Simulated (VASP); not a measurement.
# Lu3PbC (Pm-3m) in VASP: further runs, part 2 of 2

VASP 6.6.1. Earlier steps stand in the parts before.

### Step 3. Single point, LDA

This run uses another cell than the first one, of 20.25 Å³/atom.

Input file INCAR:

```
SYSTEM = Lu3PbC
ALGO = Normal ; EDIFF = 1E-6
ENCUT = 520 ; GGA = CA
ISIF = 2 ; ISMEAR = 1
LASPH = .TRUE. ; LCHARG = .FALSE.
LREAL = .FALSE. ; LWAVE = .FALSE.
NBANDS = 54 ; NELM = 100
PREC = Accurate ; SIGMA = 0.1
```

Input file KPOINTS:

```
k-points
0
G
  6 6 6
  0 0 0
```

Input file POSCAR:

```
Lu3PbC
1.0
    4.6610456218      0.0000000000      0.0000000000
    0.0000000000      4.6610456218      0.0000000000
    0.0000000000      0.0000000000      4.6610456218
Lu Pb C
3 1 1
Direct
    0.5000000000      0.0000000000      0.0000000000
    0.0000000000      0.5000000000      0.0000000000
    0.0000000000      0.0000000000      0.5000000000
    0.5000000000      0.5000000000      0.5000000000
    0.0000000000      0.0000000000      0.0000000000
```

Potentials or basis: VASP PAW PBE potentials, release 64 (Lu, Pb_d, C).

Run with:

```sh
> cat potpaw_PBE.64/Lu/POTCAR potpaw_PBE.64/Pb_d/POTCAR potpaw_PBE.64/C/POTCAR > POTCAR
> mpirun -np 1 vasp_std > vasp.out
```

OUTCAR:

```text
SYSTEM = Lu3PbC
   EDIFF = 1E-6
   ENCUT = 520
   GGA = CA
   ISIF = 2
   ISMEAR = 1
   LASPH = .TRUE.
   LREAL = .FALSE.
   NELM = 100
   PREC = Accurate

 ion  position               nearest neighbor table
   1  0.500  0.000  0.000-   5 2.33   5 2.33   4 3.30   2 3.30   3 3.30   4 3.30   2 3.30   4 3.30
                             4 3.30   2 3.30   3 3.30   3 3.30   3 3.30   2 3.30
   2  0.000  0.500  0.000-   5 2.33   5 2.33   4 3.30   1 3.30   3 3.30   4 3.30   1 3.30   3 3.30
                             3 3.30   3 3.30   1 3.30   4 3.30   4 3.30   1 3.30
   3  0.000  0.000  0.500-   5 2.33   5 2.33   4 3.30   1 3.30   1 3.30   2 3.30   2 3.30   2 3.30
                             4 3.30   2 3.30   1 3.30   4 3.30   1 3.30   4 3.30
   4  0.500  0.500  0.500-   1 3.30   2 3.30   3 3.30   1 3.30   2 3.30   1 3.30   3 3.30   1 3.30
                             2 3.30   3 3.30   2 3.30   3 3.30
   5  0.000  0.000  0.000-   1 2.33   2 2.33   3 2.33   3 2.33   2 2.33   1 2.33

  LATTYP: Found a simple cubic cell.
 ALAT       =     4.6610456218

  Lattice vectors:

 A1 = (   4.6610456218,   0.0000000000,   0.0000000000)
 A2 = (   0.0000000000,   4.6610456218,   0.0000000000)
 A3 = (   0.0000000000,   0.0000000000,   4.6610456218)

Analysis of symmetry for initial positions (statically):
=====================================================================
 Subroutine PRICEL returns:
 Original cell was already a primitive cell.

 Routine SETGRP: Setting up the symmetry group for a
 simple cubic supercell.

 Subroutine GETGRP returns: Found 48 space group operations
 (whereof 48 operations were pure point group operations)
 out of a pool of 48 trial point group operations.

The static configuration has the point symmetry O_h .

Analysis of symmetry for dynamics (positions and initial velocities):
=====================================================================
 Subroutine PRICEL returns:
[... 129 lines left out ...]
     AMIX     =   0.40;   BMIX     =  1.00
     AMIX_MAG =   1.60;   BMIX_MAG =  1.00
  volume/ion in A,a.u.               =      20.25       136.67
  Fermi-wavevector in a.u.,A,eV,Ry     =   1.591301  3.007124 34.453221  2.532240
  Thomas-Fermi vector in A             =   2.689863
   LORBIT       =      0    0 simple, 1 ext, 2 COOP (PROOUT), +10 PAW based schemes
   GGA     = CA    functional components
   LHFCALC =     F    Hartree Fock is set to
   AEXX    =    0.0000 exact exchange contribution
   IVDW    =     0    specifies the selected vdW correction
   LEPSILON=     F    determine dielectric tensor
   LRPA    =     F    only Hartree local field effects (RPA)
 non-spin polarized calculation
 Methfessel and Paxton  Order N= 1 SIGMA  =   0.10
  energy-cutoff  :      520.00
  volume of cell :      101.26
 maximum number of plane-waves:      2800
 NGX is ok and might be reduce to    36
   NGX = 17   NGY = 17   NGZ = 17

 number of electron      93.0000000 magnetization

 Free energy of the ion-electron system (eV)
  ---------------------------------------------------
  ext. energy  EPLUGINS =         0.00000000
  ---------------------------------------------------
  free energy    TOTEN  =       -33.14039504 eV

  energy without entropy =      -33.14075186  energy(sigma->0) =      -33.14051398

 E-fermi :   4.9445     XC(G=0): -11.9829

 val. band max:        4.8406557895   @ k =   0.3333   0.1667   0.0000
 cond. band min:       4.9584807083   @ k =   0.3333   0.1667   0.0000
 fundamental gap:      0.1178249188
 Fermi energy:         4.9444954830

 k-point     1 :       0.0000    0.0000    0.0000
  band No.  band energies     occupation
      1     -50.8714      2.00000
      2     -50.8102      2.00000
      3     -50.8102      2.00000
      4     -22.0768      2.00000
      5     -22.0768      2.00000
      6     -22.0768      2.00000
[... 1129 lines left out ...]
     53       8.0962      0.00000
     54       9.1151      0.00000

------------------------ aborting loop because EDIFF is reached ----------------------------------------

  FORCE on cell =-STRESS in cart. coord.  units (eV):
  Direction    XX          YY          ZZ          XY          YZ          ZX
  --------------------------------------------------------------------------------------
  -------------------------------------------------------------------------------------
  Total        0.4528774      0.4528774      0.4528774     -0.0000000     -0.0000000      0.0000000
  in kB        7.1654127      7.1654127      7.1654127     -0.0000000     -0.0000000      0.0000000
  external PRESSURE =       7.1654127 kB  Pullay stress =       0.0000000 kB

 VOLUME and BASIS-vectors are now :
 -----------------------------------------------------------------------------
  energy-cutoff  :      520.00
  volume of cell :      101.26
      direct lattice vectors                 reciprocal lattice vectors
     4.661045622  0.000000000  0.000000000     0.214544135  0.000000000  0.000000000
     0.000000000  4.661045622  0.000000000     0.000000000  0.214544135  0.000000000
     0.000000000  0.000000000  4.661045622     0.000000000  0.000000000  0.214544135

 POSITION                                       TOTAL-FORCE (eV/Angst)
 -----------------------------------------------------------------------------------
      2.33052      0.00000      0.00000         0.000000      0.000000      0.000000
      0.00000      2.33052      0.00000         0.000000      0.000000      0.000000
      0.00000      0.00000      2.33052         0.000000      0.000000      0.000000
      2.33052      2.33052      2.33052         0.000000      0.000000      0.000000
      0.00000      0.00000      0.00000         0.000000      0.000000      0.000000
 -----------------------------------------------------------------------------------
    total drift:                                0.000000      0.000000     -0.000000

  FREE ENERGIE OF THE ION-ELECTRON SYSTEM (eV)
  ---------------------------------------------------
  free  energy   TOTEN  =       -33.1403950422 eV

  energy  without entropy=      -33.1407518571  energy(sigma->0) =      -33.14051398
```

OSZICAR:

```text
N       E                     dE             d eps       ncg     rms          rms(c)
DAV:   1     0.916867849502E+03    0.91687E+03   -0.33248E+04  3226   0.550E+03
DAV:   2     0.124806554925E+03   -0.79206E+03   -0.75606E+03  2580   0.943E+02
DAV:   3    -0.150706918920E+02   -0.13988E+03   -0.13603E+03  2302   0.263E+02
DAV:   4    -0.362936298354E+02   -0.21223E+02   -0.20880E+02  3056   0.828E+01
DAV:   5    -0.383933069625E+02   -0.20997E+01   -0.20881E+01  3784   0.221E+01    0.142E+01
DAV:   6    -0.328536654209E+02    0.55396E+01   -0.23849E+01  3482   0.542E+01    0.517E+00
DAV:   7    -0.332388522172E+02   -0.38519E+00   -0.58093E+00  2822   0.980E+00    0.286E+00
DAV:   8    -0.332174155890E+02    0.21437E-01   -0.17650E+00  3546   0.728E+00    0.156E+00
DAV:   9    -0.331324137076E+02    0.85002E-01   -0.64960E-01  3092   0.593E+00    0.396E-01
DAV:  10    -0.331423009071E+02   -0.98872E-02   -0.10486E-01  2820   0.151E+00    0.334E-01
DAV:  11    -0.331402636722E+02    0.20372E-02   -0.12226E-02  3646   0.615E-01    0.691E-02
DAV:  12    -0.331404012948E+02   -0.13762E-03   -0.14917E-03  2986   0.160E-01    0.252E-02
DAV:  13    -0.331403935554E+02    0.77394E-05   -0.15628E-04  3590   0.576E-02    0.634E-03
DAV:  14    -0.331403947466E+02   -0.11912E-05   -0.20078E-05  2222   0.193E-02    0.301E-03
DAV:  15    -0.331403950422E+02   -0.29562E-06   -0.12071E-06  1814   0.104E-02
   1 F= -.33140395E+02 E0= -.33140514E+02  d E =0.356815E-03
```

Run time: 48 s. Hardware: 1 thread of Intel Xeon 6975P-C (Granite Rapids), shared host; peak memory 0.24 GiB.

Results:

* Free energy: -33.1404 eV
* Pressure: 0.7 GPa
* Band gap on the k mesh: zero (an odd number of electrons rules out a gap without spin polarisation)

Levels at points of the mesh, in eV from the Fermi level:
| k point | band 42 | band 43 | band 44 | band 45 | band 46 | band 47 | band 48 | band 49 | band 50 | band 51 |
| --- | --- | --- | --- | --- | --- | --- | --- | --- | --- | --- |
| (0.00, 0.00, 0.00) | -1.50 | -1.36 | -1.36 | -1.36 | -0.70 | -0.70 | -0.70 | 0.82 | 0.82 | 0.82 |
| (0.50, 0.00, 0.00) | -3.17 | -1.85 | -1.85 | -1.59 | -1.59 | -0.26 | 0.21 | 1.44 | 1.70 | 2.22 |
| (0.50, 0.50, 0.00) | -4.67 | -2.45 | -2.45 | -2.30 | -2.15 | 0.95 | 1.32 | 1.32 | 1.42 | 1.42 |
| (0.50, 0.50, 0.50) | -4.77 | -4.72 | -2.07 | -2.07 | -2.07 | 0.79 | 0.79 | 0.79 | 1.72 | 1.72 |

Caveat: the PAW data sets were made with another functional, which shifts forces and pressure a little; spin-orbit coupling is left out, which moves the levels of the heavy elements.
